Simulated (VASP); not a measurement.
# Sr2CaTi3O9 (P4/mmm) in VASP: electric field gradients with r2SCAN

Aim: the electric field gradients of Sr2CaTi3O9 with r2SCAN.

Everything below comes from runs of VASP 6.6.1. Logs are shortened: lines on timing, memory, paths and dates and some standing lists are left out, and cuts for length are marked.

## (1) The cell of the first run

Symmetry: P4/mmm, No. 123, tetragonal system. The conventional cell has a = 3.928 Å, b = 3.928 Å, c = 11.785 Å, α = 90.00°, β = 90.00°, γ = 90.00°. Within 3.7 Å of Sr (site symmetry 4mm) lie 12 O at 2.78 to 2.79 Å and 8 Ti at 3.40 to 3.41 Å. Within 3.6 Å of Ca (site symmetry 4/mmm) lie 12 O at 2.77 to 2.78 Å and 8 Ti at 3.40 Å. Within 2.6 Å of Ti (site symmetry 4mm) lie 6 O at 1.95 to 1.97 Å. Within 2.6 Å of Ti (site symmetry 4/mmm) lie 6 O at 1.96 to 1.97 Å. O (site symmetry 2mm) has 2 Ti at 1.96 Å within 2.6 Å. O (site symmetry mmm) has 2 Ti at 1.96 Å within 2.6 Å. Within 2.6 Å of O (site symmetry 4/mmm) lie 2 Ti at 1.95 Å. Within 2.6 Å of O (site symmetry 4mm) lie 2 Ti at 1.97 Å.

## (2) Electric field gradients, r2SCAN

Input file POSCAR:

```
Sr2CaTi3O9
1.0
    3.9282580000      0.0000000000      0.0000000000
    0.0000000000      3.9282580000      0.0000000000
    0.0000000000      0.0000000000     11.7846020000
Sr Ca Ti O
2 1 3 9
Direct
    0.5000000000      0.5000000000      0.6667890000
    0.5000000000      0.5000000000      0.3332110000
    0.5000000000      0.5000000000      0.0000000000
    0.0000000000      0.0000000000      0.1657300000
    0.0000000000      0.0000000000      0.8342700000
    0.0000000000      0.0000000000      0.5000000000
    0.5000000000      0.0000000000      0.8343910000
    0.5000000000      0.0000000000      0.5000000000
    0.5000000000      0.0000000000      0.1656090000
    0.0000000000      0.5000000000      0.8343910000
    0.0000000000      0.5000000000      0.5000000000
    0.0000000000      0.5000000000      0.1656090000
    0.0000000000      0.0000000000      0.0000000000
    0.0000000000      0.0000000000      0.6668120000
    0.0000000000      0.0000000000      0.3331880000
```

Input file INCAR.step1:

```
SYSTEM = Sr2CaTi3O9
PREC     = Accurate       ! precision mode
ENCUT    = 520            ! plane-wave cutoff, eV
ISMEAR   = -1             ! smearing method
SIGMA    = 0.02           ! smearing width, eV
LREAL    = Auto         
LASPH    = .True.         ! aspherical terms in the spheres
NELM     = 100            ! most SCF steps
NBANDS   = 73             ! bands
GGA      = PE             ! functional
ALGO     = Normal         ! electronic algorithm
EDIFF    = 1E-4           ! SCF threshold, eV
LWAVE    = .True.         ! write WAVECAR
LCHARG   = .False.        ! write CHGCAR
```

Input file INCAR.step2:

```
SYSTEM = Sr2CaTi3O9
PREC     = Accurate       ! precision mode
ENCUT    = 520            ! plane-wave cutoff, eV
EDIFF    = 1E-8           ! SCF threshold, eV
ISMEAR   = -1             ! smearing method
SIGMA    = 0.02           ! smearing width, eV
LREAL    = Auto         
LASPH    = .True.         ! aspherical terms in the spheres
NELM     = 100            ! most SCF steps
ALGO     = Normal         ! electronic algorithm
ISIF     = 2              ! what is computed and relaxed
LWAVE    = .False.        ! write WAVECAR
LCHARG   = .False.        ! write CHGCAR
METAGGA  = R2SCAN         ! meta-GGA
LMIXTAU  = .True.       
LEFG     = .True.       
NBANDS   = 73             ! bands
ISTART   = 1
```

Input file KPOINTS:

```
Automatic mesh
0
Gamma
  5 5 2
  0 0 0
```

Potentials or basis: VASP PAW PBE potentials, release 64 (Sr_sv, Ca_sv, Ti_sv, O).

Launch:

```sh
cat potpaw_PBE.64/Sr_sv/POTCAR potpaw_PBE.64/Ca_sv/POTCAR potpaw_PBE.64/Ti_sv/POTCAR potpaw_PBE.64/O/POTCAR > POTCAR
cp INCAR.step1 INCAR
mpirun -np 1 vasp_std > vasp.out
cp INCAR.step2 INCAR
mpirun -np 1 vasp_std > vasp.out
```

OUTCAR:

```text
SYSTEM = Sr2CaTi3O9
   PREC = Accurate
   ENCUT = 520
   EDIFF = 1E-8
   ISMEAR = -1
   LREAL = Auto
   LASPH = .True.
   NELM = 100
   ISIF = 2
   METAGGA = R2SCAN
   ISTART = 1

 ion  position               nearest neighbor table
   1  0.500  0.500  0.667-  14 2.78  14 2.78  14 2.78  14 2.78  11 2.78  11 2.78   8 2.78   8 2.78
                            10 2.79   7 2.79   7 2.79  10 2.79   6 3.40   6 3.40   6 3.40   6 3.40
   2  0.500  0.500  0.333-  15 2.78  15 2.78  15 2.78  15 2.78  11 2.78  11 2.78   8 2.78   8 2.78
                            12 2.79  12 2.79   9 2.79   9 2.79   6 3.40   6 3.40   6 3.40   6 3.40
   3  0.500  0.500  0.000-   1 3.93   2 3.93
   4  0.000  0.000  0.166-  13 1.95  12 1.96   9 1.96  12 1.96   9 1.96  15 1.97   2 3.41   2 3.41
                             2 3.41   2 3.41
   5  0.000  0.000  0.834-  13 1.95  10 1.96   7 1.96  10 1.96   7 1.96  14 1.97   1 3.41   1 3.41
                             1 3.41   1 3.41
   6  0.000  0.000  0.500-   8 1.96  11 1.96  11 1.96   8 1.96  14 1.97  15 1.97   1 3.40   2 3.40
                             1 3.40   1 3.40   2 3.40   2 3.40   1 3.40   2 3.40
   7  0.500  0.000  0.834-   5 1.96   5 1.96   1 2.79   1 2.79
   8  0.500  0.000  0.500-   6 1.96   6 1.96   1 2.78   1 2.78   2 2.78   2 2.78
   9  0.500  0.000  0.166-   4 1.96   4 1.96   2 2.79   2 2.79
  10  0.000  0.500  0.834-   5 1.96   5 1.96   1 2.79   1 2.79
  11  0.000  0.500  0.500-   6 1.96   6 1.96   1 2.78   2 2.78   1 2.78   2 2.78
  12  0.000  0.500  0.166-   4 1.96   4 1.96   2 2.79   2 2.79
  13  0.000  0.000  0.000-   4 1.95   5 1.95
  14  0.000  0.000  0.667-   6 1.97   5 1.97   1 2.78   1 2.78   1 2.78   1 2.78
  15  0.000  0.000  0.333-   6 1.97   4 1.97   2 2.78   2 2.78   2 2.78   2 2.78

  LATTYP: Found a simple tetragonal cell.
 ALAT       =     3.9282580000
 C/A-ratio  =     2.9999562147

  Lattice vectors:

 A1 = (   3.9282580000,   0.0000000000,   0.0000000000)
 A2 = (   0.0000000000,   3.9282580000,   0.0000000000)
 A3 = (   0.0000000000,   0.0000000000,  11.7846020000)

Analysis of symmetry for initial positions (statically):
=====================================================================
 Subroutine PRICEL returns:
 Original cell was already a primitive cell.

 Routine SETGRP: Setting up the symmetry group for a
 simple tetragonal supercell.

 Subroutine GETGRP returns: Found 16 space group operations
 (whereof 16 operations were pure point group operations)
 out of a pool of 16 trial point group operations.

The static configuration has the point symmetry D_4h.

Analysis of symmetry for dynamics (positions and initial velocities):
=====================================================================
 Subroutine PRICEL returns:
 Original cell was already a primitive cell.

 Routine SETGRP: Setting up the symmetry group for a
 simple tetragonal supercell.

 Subroutine GETGRP returns: Found 16 space group operations
 (whereof 16 operations were pure point group operations)
 out of a pool of 16 trial point group operations.

The dynamic configuration has the point symmetry D_4h.

 Subroutine INISYM returns: Found 16 space group operations
 (whereof 16 operations are pure point group operations),
 and found     1 'primitive' translations

----------------------------------------------------------------------------------------

                                     Primitive cell

  volume of cell :     181.8507

  direct lattice vectors                    reciprocal lattice vectors
     3.928258000  0.000000000  0.000000000     0.254565764  0.000000000  0.000000000
     0.000000000  3.928258000  0.000000000     0.000000000  0.254565764  0.000000000
     0.000000000  0.000000000 11.784602000     0.000000000  0.000000000  0.084856493

  length of vectors
     3.928258000  3.928258000 11.784602000     0.254565764  0.254565764  0.084856493

  position of ions in fractional coordinates (direct lattice)
     0.500000000  0.500000000  0.666789000
     0.500000000  0.500000000  0.333211000
     0.500000000  0.500000000  0.000000000
     0.000000000  0.000000000  0.165730000
     0.000000000  0.000000000  0.834270000
     0.000000000  0.000000000  0.500000000
     0.500000000  0.000000000  0.834391000
     0.500000000  0.000000000  0.500000000
     0.500000000  0.000000000  0.165609000
[... 113 lines left out ...]
   LRPA    =     F    only Hartree local field effects (RPA)
 non-spin polarized calculation
  energy-cutoff  :      520.00
  volume of cell :      181.85
 maximum number of plane-waves:      4916
 NGX is ok and might be reduce to    30
   NGX = 15   NGY = 15   NGZ = 43

 number of electron     119.9999985 magnetization

 Free energy of the ion-electron system (eV)
  ---------------------------------------------------
  ext. energy  EPLUGINS =         0.00000000
  ---------------------------------------------------
  free energy    TOTEN  =      -181.48502486 eV

  energy without entropy =     -181.48502486  energy(sigma->0) =     -181.48502486

 E-fermi :   4.2810     XC(G=0): -11.7356

 val. band max:        3.6357693881   @ k =   0.4000   0.4000   0.5000
 cond. band min:       5.9350019440   @ k =   0.0000   0.0000   0.0000
 fundamental gap:      2.2992325560
 Fermi energy:         4.2809901102

 k-point     1 :       0.0000    0.0000    0.0000
  band No.  band energies     occupation
      1     -55.0799      2.00000
      2     -55.0790      2.00000
      3     -55.0610      2.00000
      4     -37.2149      2.00000
      5     -30.3646      2.00000
      6     -30.3442      2.00000
[... 889 lines left out ...]
     71       9.9856      0.00000
     72      10.4195      0.00000
 [bands above 72 left out]

------------------------ aborting loop because EDIFF is reached ----------------------------------------

  FORCE on cell =-STRESS in cart. coord.  units (eV):
  Direction    XX          YY          ZZ          XY          YZ          ZX
  --------------------------------------------------------------------------------------
  -------------------------------------------------------------------------------------
  Total       -5.1943586     -5.1943586     -5.2428161      0.0000000      0.0000000      0.0000000
  in kB      -45.7643801    -45.7643801    -46.1913100      0.0000000      0.0000000      0.0000000
  external PRESSURE =     -45.9066900 kB  Pullay stress =       0.0000000 kB

 VOLUME and BASIS-vectors are now :
 -----------------------------------------------------------------------------
  energy-cutoff  :      520.00
  volume of cell :      181.85
      direct lattice vectors                 reciprocal lattice vectors
     3.928258000  0.000000000  0.000000000     0.254565764  0.000000000  0.000000000
     0.000000000  3.928258000  0.000000000     0.000000000  0.254565764  0.000000000
     0.000000000  0.000000000 11.784602000     0.000000000  0.000000000  0.084856493

 POSITION                                       TOTAL-FORCE (eV/Angst)
 -----------------------------------------------------------------------------------
      1.96413      1.96413      7.85784        -0.000000     -0.000000      0.028723
      1.96413      1.96413      3.92676        -0.000000      0.000000     -0.028723
      1.96413      1.96413      0.00000        -0.000000     -0.000000     -0.000000
      0.00000      0.00000      1.95306        -0.000000     -0.000000     -0.094788
      0.00000      0.00000      9.83154        -0.000000     -0.000000      0.094788
      0.00000      0.00000      5.89230        -0.000000     -0.000000     -0.000000
      1.96413      0.00000      9.83297        -0.000000     -0.000000      0.172723
      1.96413      0.00000      5.89230        -0.000000     -0.000000     -0.000000
      1.96413      0.00000      1.95164         0.000000     -0.000000     -0.172723
      0.00000      1.96413      9.83297        -0.000000      0.000000      0.172723
      0.00000      1.96413      5.89230        -0.000000     -0.000000     -0.000000
      0.00000      1.96413      1.95164        -0.000000      0.000000     -0.172723
      0.00000      0.00000      0.00000        -0.000000     -0.000000     -0.000000
      0.00000      0.00000      7.85811         0.000000     -0.000000      0.061552
      0.00000      0.00000      3.92649        -0.000000     -0.000000     -0.061552
 -----------------------------------------------------------------------------------
    total drift:                                0.000000      0.000000      0.000000

  FREE ENERGIE OF THE ION-ELECTRON SYSTEM (eV)
  ---------------------------------------------------
  free  energy   TOTEN  =      -181.4850248639 eV

  energy  without entropy=     -181.4850248639  energy(sigma->0) =     -181.48502486

 Electric field gradients (V/A^2)
---------------------------------------------------------------------
 ion       V_xx      V_yy      V_zz      V_xy      V_xz      V_yz
---------------------------------------------------------------------
   1      -0.201    -0.201     0.403     0.000     0.000    -0.000
   2      -0.201    -0.201     0.403     0.000     0.000    -0.000
   3       0.203     0.203    -0.406    -0.000    -0.000     0.000
   4       0.103     0.103    -0.205    -0.000     0.000    -0.000
   5       0.103     0.103    -0.205    -0.000    -0.000    -0.000
   6      -0.342    -0.342     0.683     0.000     0.000     0.000
   7      13.235    -6.598    -6.636    -0.000    -0.000    -0.000
   8      16.535    -8.307    -8.229    -0.000    -0.000    -0.000
   9      13.235    -6.598    -6.636    -0.000     0.000     0.000
  10      -6.598    13.235    -6.636     0.000     0.000    -0.000
  11      -8.307    16.535    -8.229    -0.000     0.000    -0.000
  12      -6.598    13.235    -6.636    -0.000    -0.000    -0.000
  13      -4.987    -4.987     9.974     0.000     0.000     0.000
  14      -8.497    -8.497    16.995     0.000     0.000    -0.000
  15      -8.497    -8.497    16.995     0.000     0.000    -0.000
---------------------------------------------------------------------

 Electric field gradients after diagonalization (V/A^2)
 (convention: |V_zz| > |V_xx| > |V_yy|)
----------------------------------------------------------------------
 ion       V_xx      V_yy      V_zz     asymmetry (V_yy - V_xx)/ V_zz
----------------------------------------------------------------------
   1      -0.201    -0.201     0.403       0.000
   2      -0.201    -0.201     0.403       0.000
   3       0.203     0.203    -0.406       0.000
   4       0.103     0.103    -0.205       0.000
   5       0.103     0.103    -0.205       0.000
   6      -0.342    -0.342     0.683       0.000
   7      -6.636    -6.598    13.235       0.003
   8      -8.307    -8.229    16.535       0.005
   9      -6.636    -6.598    13.235       0.003
  10      -6.636    -6.598    13.235       0.003
  11      -8.307    -8.229    16.535       0.005
  12      -6.636    -6.598    13.235       0.003
  13      -4.987    -4.987     9.974       0.000
  14      -8.497    -8.497    16.995       0.000
  15      -8.497    -8.497    16.995       0.000
----------------------------------------------------------------------

           NMR quadrupolar parameters

 Cq : quadrupolar parameter    Cq=e*Q*V_zz/h
 eta: asymmetry parameters     (V_yy - V_xx)/ V_zz
 Q  : nuclear electric quadrupole moment in mb (millibarn)
----------------------------------------------------------------------
 ion       Cq(MHz)       eta       Q (mb)
----------------------------------------------------------------------
   1       0.001       0.000       1.000
   2       0.001       0.000       1.000
   3      -0.001       0.000       1.000
   4      -0.000       0.000       1.000
   5      -0.000       0.000       1.000
   6       0.002       0.000       1.000
   7       0.032       0.003       1.000
   8       0.040       0.005       1.000
   9       0.032       0.003       1.000
  10       0.032       0.003       1.000
  11       0.040       0.005       1.000
  12       0.032       0.003       1.000
  13       0.024       0.000       1.000
  14       0.041       0.000       1.000
  15       0.041       0.000       1.000
----------------------------------------------------------------------
```

Run time: 10 min. Hardware: 1 thread of Intel Xeon 6975P-C (Granite Rapids), shared host; peak memory 0.37 GiB.

Results:

* Free energy: -181.4850 eV
* Pressure: -4.6 GPa
* Largest force: 0.173 eV/Å
* Band gap on the k mesh: 2.30 eV, indirect (least direct gap 2.66 eV)

Forces in eV/Å, atoms in the order of the input:
```
Sr   0.000  0.000  0.029
Sr   0.000  0.000 -0.029
Ca   0.000  0.000  0.000
Ti   0.000  0.000 -0.095
Ti   0.000  0.000  0.095
Ti   0.000  0.000  0.000
O    0.000  0.000  0.173
O    0.000  0.000  0.000
O    0.000  0.000 -0.173
O    0.000  0.000  0.173
O    0.000  0.000  0.000
O    0.000  0.000 -0.173
O    0.000  0.000  0.000
O    0.000  0.000  0.062
O    0.000  0.000 -0.062
```

Electric field gradients, principal values (V/Å²):
```csv
atom,least,middle,greatest (by size)
1 Sr,-0.201,-0.201,0.403
2 Sr,-0.201,-0.201,0.403
3 Ca,0.203,0.203,-0.406
4 Ti,0.103,0.103,-0.205
5 Ti,0.103,0.103,-0.205
6 Ti,-0.342,-0.342,0.683
7 O,-6.598,-6.636,13.235
8 O,-8.229,-8.307,16.535
9 O,-6.598,-6.636,13.235
10 O,-6.598,-6.636,13.235
11 O,-8.229,-8.307,16.535
12 O,-6.598,-6.636,13.235
13 O,-4.987,-4.987,9.974
14 O,-8.497,-8.497,16.995
15 O,-8.497,-8.497,16.995
```

Caveat: without QUAD_EFG the Cq values of the log hold for a quadrupole moment of 1 mb, not for the nuclei; the PAW data sets were made with another functional, which shifts forces and pressure a little. A k mesh can miss the band edges.
